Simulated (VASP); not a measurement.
# Lattice of LuNiC2 across functionals and dispersion corrections

Which functional gives the lattice of LuNiC2 as experiment finds it, and is a dearer one worth its cost? The levels: LDA, PBEsol, r2SCAN, r2SCAN + rVV10, optB88-vdW, SCAN, r2SCAN + D4 and AM05. LASPH is on for some levels and off for others; the table marks which. The start is a computed cell from the Materials Project.

Calculated with VASP 6.6.1; LDA, spin-polarised from a ferromagnetic start (one magnetic atom a cell), 4f electrons in the core; plane waves and PAW (Lu_3, Ni, C), in the first sound run; inputs show where later runs differ.

Experimental background.

For LuNiC2, orthorhombic CeNiC2-type average structure (fragment of annealed sample, superstructure reflections disregarded, 298 K), “Single crystal study of the charge density wave metal LuNiC2” (2018, arxiv:1802.02061) gives, by single crystal XRD: lattice constant a (a, Amm2 setting) 3.4506 ± 0.0002 Å [average parent cell measured below the CDW transition; superstructure modulation ignored]; lattice constant b (b, Amm2 setting) 4.4787 ± 0.0002 Å [average parent cell measured below the CDW transition; superstructure modulation ignored]; lattice constant c (c, Amm2 setting) 5.9857 ± 0.0003 Å [average parent cell measured below the CDW transition; superstructure modulation ignored].

### Step 1. Set-up

Before any relaxation, the start is as follows. It takes space group Amm2 (No. 38, orthorhombic). The conventional cell has a = 3.448 Å, b = 4.457 Å, c = 5.914 Å, α = 90.00°, β = 90.00°, γ = 90.00°. Nearest to Lu lie 8 C at 2.56 to 2.60 Å. Nearest to Ni lie 4 C at 1.91 to 1.96 Å. C has 1 C at 1.37 Å and 2 Ni at 1.91 to 1.96 Å and 4 Lu at 2.56 to 2.60 Å nearest. Farther neighbours are not listed.

### Step 2. Relaxation with LDA

Properties are meant for the cell that this level of theory prefers, so cell and atoms are relaxed first (ISIF = 3) until forces and stress are small; EDIFFG sets the threshold. LDA, the lowest rung, knows the local density alone.

The input, INCAR:

```
SYSTEM = LuNiC2
PREC = Accurate
ENCUT = 560
EDIFF = 1E-06
NELM = 100
ISMEAR = -1
SIGMA = 0.05
LREAL = .FALSE.
ALGO = Normal
GGA = CA
NBANDS = 21
ISPIN = 2
MAGMOM = 0 1 0 0
LMAXMIX = 4
LORBIT = 11
LWAVE = .FALSE.
LCHARG = .FALSE.
KPAR = 4
IBRION = 2
NSW = 60
ISIF = 3
EDIFFG = -0.01
```

The input, POSCAR:

```
LuNiC2
1.0
    3.4477031900      0.0000000000      0.0000000000
    0.0000000000      2.2283648400      2.9569991500
    0.0000000000     -2.2283648400      2.9569991500
Lu Ni C
1 1 2
Direct
    0.0000000000      0.9982328700      0.9982328700
    0.5000000000      0.3889052300      0.3889052300
    0.5000000000      0.8530720600      0.5447908500
    0.5000000000      0.5447908500      0.8530720600
```

The input, KPOINTS:

```
Automatic mesh
0
Gamma
8 8 8
0 0 0
```

The projector-augmented-wave data sets are Lu_3, Ni and C (PBE family, release 64).

Command:

```bash
> mpirun -np 4 vasp_std
```

The log of the run:

```text
[banner, memory and clock lines left out]
running    4 mpi-ranks, on    1 nodes
 distrk:  each k-point on    1 cores,    4 groups
 distr:  one band on    1 cores,    1 groups

 POSCAR found type information on POSCAR LuNiC
 POSCAR found :  3 types and       4 ions
|                                                                             |
|               ----> ADVICE to this user running VASP <----                  |
|                                                                             |
|     You enforced a specific xc type in the INCAR file but a different       |
|     [... a line on the potential file left out ...]
|     I HOPE YOU KNOW WHAT YOU ARE DOING!                                     |
|                                                                             |

 LDA part: xc-table for (Slater(with rela. corr.)+CA(PZ))
 , standard interpolation
 POSCAR, INCAR and KPOINTS ok, starting setup
 FFT: planning ... GRIDC
 FFT: planning ... GRID_SOFT
 FFT: planning ... GRID
 WAVECAR not read
 entering main loop
       N       E                     dE             d eps       ncg     rms          rms(c)
DAV:   1     0.133463416224E+03    0.13346E+03   -0.12957E+04 13047   0.164E+03
DAV:   2    -0.274573505417E+02   -0.16092E+03   -0.15298E+03 14270   0.537E+02
DAV:   3    -0.394792759679E+02   -0.12022E+02   -0.11777E+02 14878   0.117E+02
DAV:   4    -0.397751362407E+02   -0.29586E+00   -0.29446E+00 13392   0.134E+01
DAV:   5    -0.397812437185E+02   -0.61075E-02   -0.60880E-02 12485   0.185E+00    0.365E+01
DAV:   6    -0.507650272867E+02   -0.10984E+02   -0.29544E+02 14514   0.196E+02    0.467E+01
DAV:   7    -0.345304565168E+02    0.16235E+02   -0.32336E+01 12528   0.108E+02    0.143E+01
DAV:   8    -0.338539132425E+02    0.67654E+00   -0.13023E+01 15496   0.564E+01    0.121E+01
DAV:   9    -0.337629346999E+02    0.90979E-01   -0.36042E+00 14332   0.228E+01    0.390E+00
DAV:  10    -0.337283902855E+02    0.34544E-01   -0.19163E-01 17464   0.534E+00    0.161E+00
DAV:  11    -0.337182847663E+02    0.10106E-01   -0.26346E-02 14492   0.210E+00    0.852E-01
DAV:  12    -0.337163754280E+02    0.19093E-02   -0.62537E-03 16258   0.933E-01    0.345E-01
DAV:  13    -0.337160543777E+02    0.32105E-03   -0.11146E-03 16522   0.402E-01    0.105E-01
DAV:  14    -0.337160291376E+02    0.25240E-04   -0.11094E-04 16444   0.112E-01    0.549E-02
DAV:  15    -0.337160166247E+02    0.12513E-04   -0.55919E-05 13761   0.102E-01    0.190E-02
DAV:  16    -0.337160168429E+02   -0.21814E-06   -0.62257E-06  8966   0.251E-02
   1 F= -.33716017E+02 E0= -.33711599E+02  d E =-.337160E+02  mag=    -0.0000
 curvature:   0.00 expect dE= 0.000E+00 dE for cont linesearch  0.000E+00
 trial: gam= 0.00000 g(F)=  0.159E-02 g(S)=  0.186E+00 ort = 0.000E+00 (trialstep = 0.100E+01)
 search vector abs. value=  0.188E+00
 bond charge predicted
       N       E                     dE             d eps       ncg     rms          rms(c)
DAV:   1    -0.358681299563E+02   -0.21521E+01   -0.31237E+01 11740   0.102E+02    0.167E+01
DAV:   2    -0.404119337045E+02   -0.45438E+01   -0.10029E+02 14038   0.133E+02    0.239E+01
DAV:   3    -0.337742360348E+02    0.66377E+01   -0.15788E+01 12368   0.937E+01    0.337E+00
DAV:   4    -0.337286913313E+02    0.45545E-01   -0.27017E+00 16256   0.185E+01    0.258E+00
DAV:   5    -0.336859411031E+02    0.42750E-01   -0.31508E-01 15984   0.773E+00    0.124E+00
DAV:   6    -0.336831317159E+02    0.28094E-02   -0.16450E-02 16072   0.193E+00    0.759E-01
DAV:   7    -0.336830969804E+02    0.34736E-04   -0.20462E-03 14596   0.375E-01    0.211E-01
DAV:   8    -0.336828809944E+02    0.21599E-03   -0.11630E-03 14688   0.471E-01    0.536E-02
DAV:   9    -0.336828818365E+02   -0.84207E-06   -0.41570E-05 16521   0.728E-02    0.307E-02
DAV:  10    -0.336828761616E+02    0.56749E-05   -0.17086E-05 14416   0.620E-02    0.713E-03
DAV:  11    -0.336828757465E+02    0.41511E-06   -0.24893E-06  6146   0.211E-02
   2 F= -.33682876E+02 E0= -.33678617E+02  d E =0.331411E-01  mag=     0.0000
[... from here on, the cycles between the ionic steps are left out ...]
   3 F= -.33757254E+02 E0= -.33752949E+02  d E =-.412368E-01  mag=     0.0000
   4 F= -.33739069E+02 E0= -.33734840E+02  d E =0.181849E-01  mag=    -0.0000
   5 F= -.33762892E+02 E0= -.33758625E+02  d E =-.563845E-02  mag=     0.0000
   6 F= -.33765390E+02 E0= -.33761020E+02  d E =-.249777E-02  mag=     0.0000
   7 F= -.33765462E+02 E0= -.33761074E+02  d E =-.257030E-02  mag=    -0.0000
   8 F= -.33765464E+02 E0= -.33761071E+02  d E =-.257174E-02  mag=    -0.0000
   9 F= -.33765645E+02 E0= -.33761240E+02  d E =-.180779E-03  mag=     0.0000
  10 F= -.33765662E+02 E0= -.33761260E+02  d E =-.197900E-03  mag=     0.0000
  11 F= -.33765662E+02 E0= -.33761260E+02  d E =-.197949E-03  mag=    -0.0000
  12 F= -.33765613E+02 E0= -.33761206E+02  d E =0.492513E-04  mag=     0.0000
 trial-energy change:    0.000049  1 .order    0.000028   -0.000077    0.000134
 step:   0.1933(harm=  0.2792)  dis= 0.00015  next Energy=   -33.765671 (dE=-0.938E-05)
 bond charge predicted
       N       E                     dE             d eps       ncg     rms          rms(c)
DAV:   1    -0.337658601063E+02   -0.24752E-03   -0.61476E-03 14814   0.110E+00    0.153E-01
DAV:   2    -0.337663341220E+02   -0.47402E-03   -0.88211E-03 13848   0.132E+00    0.230E-01
DAV:   3    -0.337656774487E+02    0.65667E-03   -0.44083E-03 13784   0.963E-01    0.319E-02
DAV:   4    -0.337656684429E+02    0.90058E-05   -0.63314E-05 15288   0.872E-02    0.138E-02
DAV:   5    -0.337656672676E+02    0.11753E-05   -0.32687E-06  5466   0.267E-02    0.637E-03
DAV:   6    -0.337656672392E+02    0.28391E-07   -0.95891E-07  6411   0.139E-02
  13 F= -.33765667E+02 E0= -.33761264E+02  d E =-.545238E-05  mag=    -0.0000
 curvature:  -0.18 expect dE=-0.172E-05 dE for cont linesearch -0.371E-06
 trial: gam= 0.00000 g(F)=  0.536E-05 g(S)=  0.421E-05 ort =-0.166E-04 (trialstep = 0.650E+00)
 search vector abs. value=  0.957E-05
 reached required accuracy - stopping structural energy minimisation
```

Wall time 6.7 min (4 MPI ranks of AMD EPYC 7R13 (Zen 3), shared host); peak memory 1.2 GiB; 26 min of CPU time.

The logs omit lines about the potential files and the build; timing stands in the text.

From OUTCAR (step 2):

```text
ion  position               nearest neighbor table
   1  0.000  0.998  0.998-   3 2.56   4 2.56   3 2.56   4 2.56   4 2.60   3 2.60   4 2.60   3 2.60
                             2 2.88   2 2.88   2 2.89   2 2.89   2 2.89   2 2.89
   2  0.500  0.389  0.389-   4 1.91   3 1.91   3 1.96   4 1.96   1 2.88   1 2.88   1 2.89   1 2.89
                             1 2.89   1 2.89
   3  0.500  0.853  0.545-   4 1.37   2 1.91   2 1.96   1 2.56   1 2.56   1 2.60   1 2.60
   4  0.500  0.545  0.853-   3 1.37   2 1.91   2 1.96   1 2.56   1 2.56   1 2.60   1 2.60

  LATTYP: Found a base centered orthorhombic cell.
 ALAT       =     4.4567296800
 B/A-ratio  =     1.3269816041
 C/A-ratio  =     0.7735948638

 Subroutine GETGRP returns: Found  4 space group operations
 (whereof  4 operations were pure point group operations)

The static configuration has the point symmetry C_2v.

 Found    105 irreducible k-points:

   k-points           NKPTS =    105   k-points in BZ     NKDIM =    105   number of bands    NBANDS=     21

   dimension x,y,z NGX =    28 NGY =   30 NGZ =   30
   dimension x,y,z NGXF=    56 NGYF=   60 NGZF=   60

   ENCUT  =  560.0 eV  41.16 Ry    6.42 a.u.   6.65  7.14  7.14*2*pi/ulx,y,z

   NELECT =      27.0000    total number of electrons

 k-points in reciprocal lattice and weights: Automatic mesh
   0.00000000  0.00000000  0.00000000       0.002
   0.12500000  0.00000000  0.00000000       0.004
   0.25000000  0.00000000  0.00000000       0.004
   0.37500000  0.00000000  0.00000000       0.004
   0.50000000  0.00000000  0.00000000       0.002
   0.00000000  0.12500000 -0.00000000       0.008
   0.12500000  0.12500000 -0.00000000       0.016
   0.25000000  0.12500000 -0.00000000       0.016
   0.37500000  0.12500000 -0.00000000       0.016
[...]
0.37500000  0.50000000  0.50000000       0.004
   0.50000000  0.50000000  0.50000000       0.002

 average (electrostatic) potential at core
       1 -27.5802       2 -84.7088       3 -48.2633       4 -48.2633

 E-fermi :   7.0147

 spin component 1
 k-point     1 :       0.0000    0.0000    0.0000
  band No.  band energies     occupation
    ...
      9       3.1201      1.00000
     10       4.1194      1.00000
     11       4.5094      1.00000
     12       4.6168      1.00000
     13       5.5853      1.00000
     14       7.3913      0.00054
     15       7.5075      0.00005
     16       9.1910      0.00000
     17      11.2667      0.00000
     18      11.3980      0.00000
    ...

 k-point     2 :       0.1250    0.0000    0.0000
  band No.  band energies     occupation
    ...
      9       3.8131      1.00000
     10       4.0547      1.00000
     11       4.4409      1.00000
     12       4.4655      1.00000
     13       5.6912      1.00000
     14       7.2156      0.01768
     15       7.8951      0.00000
     16       8.6847      0.00000
     17      10.4095      0.00000
     18      12.1197      0.00000
    ...

 k-point     3 :       0.2500    0.0000    0.0000
  band No.  band energies     occupation
    ...
     10       4.1511      1.00000
     11       4.2214      1.00000
     12       4.5506      1.00000
     13       5.9362      1.00000
     14       6.8840      0.93186
     15       7.7331      0.00000
     16       8.7941      0.00000
     17      10.1442      0.00000
     18      13.0320      0.00000
     19      13.1502      0.00000
    ...

 k-point     4 :       0.3750    0.0000    0.0000
  band No.  band energies     occupation
    ...
     10       4.0551      1.00000
     11       4.0685      1.00000
     12       4.9652      1.00000
     13       6.1897      1.00000
     14       6.4128      0.99999
     15       7.2298      0.01336
     16       9.2148      0.00000
     17      11.0710      0.00000
     18      12.7594      0.00000
     19      13.5568      0.00000
    ...

 k-point     5 :       0.5000    0.0000    0.0000
  band No.  band energies     occupation
    ...
     10       4.0026      1.00000
     11       4.0046      1.00000
     12       5.1403      1.00000
     13       6.1607      1.00000
     14       6.3018      1.00000
     15       7.1315      0.08820
     16       9.2647      0.00000
     17      11.8032      0.00000
     18      12.3078      0.00000
     19      14.2423      0.00000
    ...

 k-point     6 :       0.0000    0.1250   -0.0000
  band No.  band energies     occupation
    ...
      9       3.2127      1.00000
     10       4.1750      1.00000
     11       4.2214      1.00000
     12       4.5313      1.00000
     13       5.4134      1.00000
     14       7.3637      0.00093
     15       7.9731      0.00000
     16       9.1468      0.00000
     17      11.1996      0.00000
     18      11.3532      0.00000
    ...

  Total        0.0180499      0.0047864     -0.0001738      0.0000000      0.0000000      0.0000000
  in kB        0.6653791      0.1764426     -0.0064079      0.0000000      0.0000000      0.0000000
  external PRESSURE =       0.2784712 kB  Pullay stress =       0.0000000 kB

  energy-cutoff  :      560.00
  volume of cell :       43.46
      direct lattice vectors                 reciprocal lattice vectors
     3.371272695  0.000000000  0.000000000     0.296623884  0.000000000  0.000000000
     0.000000000  2.213425836  2.912235339     0.000000000  0.225894174  0.171689421
     0.000000000 -2.213425836  2.912235339     0.000000000 -0.225894174  0.171689421

 POSITION                                       TOTAL-FORCE (eV/Angst)
 -----------------------------------------------------------------------------------
      0.00000      0.00000      5.81510         0.000000      0.000000      0.008162
      1.68564      0.00000      2.26045         0.000000      0.000000     -0.002863
      1.68564      0.68475      4.07280         0.000000      0.003338     -0.002649
      1.68564     -0.68475      4.07280         0.000000     -0.003338     -0.002649
 -----------------------------------------------------------------------------------
    total drift:                                0.000000      0.000001     -0.000001

  FREE ENERGIE OF THE ION-ELECTRON SYSTEM (eV)
  ---------------------------------------------------
  free  energy   TOTEN  =       -33.7656672392 eV

  energy  without entropy=      -33.7568610615  energy(sigma->0) =      -33.76126415

 reached required accuracy - stopping structural energy minimisation

 total charge
# of ion       s       p       d       tot
------------------------------------------
    1        0.373   6.761   1.253   8.388
    2        0.568   0.825   8.496   9.889
    3        0.851   1.633   0.000   2.485
    4        0.851   1.633   0.000   2.485
--------------------------------------------------
tot          2.644  10.852   9.749  23.246

 magnetization (x)
# of ion       s       p       d       tot
------------------------------------------
    1        0.000   0.000   0.000   0.000
    2       -0.000  -0.000  -0.000  -0.000
    3        0.000  -0.000   0.000  -0.000
    4        0.000  -0.000   0.000  -0.000
--------------------------------------------------
tot         -0.000  -0.000   0.000  -0.000

[... 1 further part left out ...]
```

CONTCAR:

```
LuNiC2
   1.00000000000000
     3.3712726946085896    0.0000000000000000    0.0000000000000000
     0.0000000000000000    2.2134258361644847    2.9122353389945808
     0.0000000000000000   -2.2134258361644847    2.9122353389945808
  Lu              Ni              C
     1     1     2
Direct
     0.0000000000000000    0.9983919490335145    0.9983919490335145
     0.5000000000000000    0.3880953870402556    0.3880953870402556
     0.5000000000000000    0.8539379198094719    0.5445757541167597
     0.5000000000000000    0.5445757541167597    0.8539379198094719
```

The data set Lu_3 holds the 4f electrons frozen in the core, so no f bands or f moments appear. The moments of the start collapse, so the state is non-magnetic; other starts or orders were not tried. The PAW data sets were made with PBE, a small mismatch for LDA. The run keeps the 4 symmetry operations of its start, so it cannot find a distortion of lower symmetry.

The steps of the relaxation:

```csv
step,energy less that of the first step (eV),largest force (eV/Å),pressure (GPa),volume (Å³)
1,0.0000,0.1420,-7.97,45.44
2,0.0331,1.3091,11.83,41.82
3,-0.0412,0.5045,-0.27,43.85
4,-0.0231,1.3504,0.52,43.13
5,-0.0469,0.1454,-0.15,43.62
6,-0.0494,0.0453,0.16,43.47
7,-0.0494,0.0645,0.16,43.44
8,-0.0494,0.0690,0.20,43.43
9,-0.0496,0.0149,-0.14,43.49
10,-0.0496,0.0123,-0.07,43.47
11,-0.0496,0.0117,-0.18,43.47
12,-0.0496,0.0463,0.17,43.43
13,-0.0496,0.0082,0.03,43.46
```

```csv
"conventional cell, symmetrised",before,after,change
a (Å),3.448,3.371,-2.2 %
b (Å),4.457,4.427,-0.7 %
c (Å),5.914,5.824,-1.5 %
volume (Å³/atom),11.36,10.87,-4.3 %
```

Final coordinates:

```cif
data_structure
_symmetry_space_group_name_H-M 'P 1'
_symmetry_Int_Tables_number 1
_cell_length_a 3.3713
_cell_length_b 3.6579
_cell_length_c 3.6579
_cell_angle_alpha 74.473
_cell_angle_beta 90.000
_cell_angle_gamma 90.000
_cell_volume 43.46
loop_
_atom_site_label
_atom_site_type_symbol
_atom_site_fract_x
_atom_site_fract_y
_atom_site_fract_z
_atom_site_occupancy
Lu1 Lu 0.00000 0.99839 0.99839 1
Ni2 Ni 0.50000 0.38810 0.38810 1
C3 C 0.50000 0.85394 0.54458 1
C4 C 0.50000 0.54458 0.85394 1
```

This step gave:

| Property | Result |
| --- | --- |
| electrons | 27 |
| bands | 21 |
| irreducible k-points | 105 |
| symmetry operations | 4 |
| free energy (TOTEN) | -33.77 eV |
| energy at zero smearing | -33.76 eV |
| Fermi energy | 7.015 eV |
| pressure | 0.02785 GPa |
| metallic | yes |
| SCF cycles over all ionic steps | 98 |

The spin moment in the PAW sphere vanishes on all atoms.

It ends with a largest force of 0.008 eV/Å and a pressure of 0.03 GPa. The conventional cell has a = 3.371, b = 4.427 and c = 5.824 Å.

(Part 1 of 4 ends here.)

[Lines on the potential files, build, host, timing and source positions are cut from VASP's logs without a mark.]

[Logs are printed without paths, hosts, clocks, repeated set-up lines and the standing remarks that a program may print on its own settings, such as how far it seeks lower states.]

[Hosts, paths, dates, database ids (printed as entryN), source tags and the programs' standing remarks are cut or masked in the printed files.]

[A measured line is paired with the nearest computed mode of its activity, which favours agreement.]

[In band tables of VASP the shares of atoms and orbitals are scaled to a sum of 1 inside the atoms' spheres.]
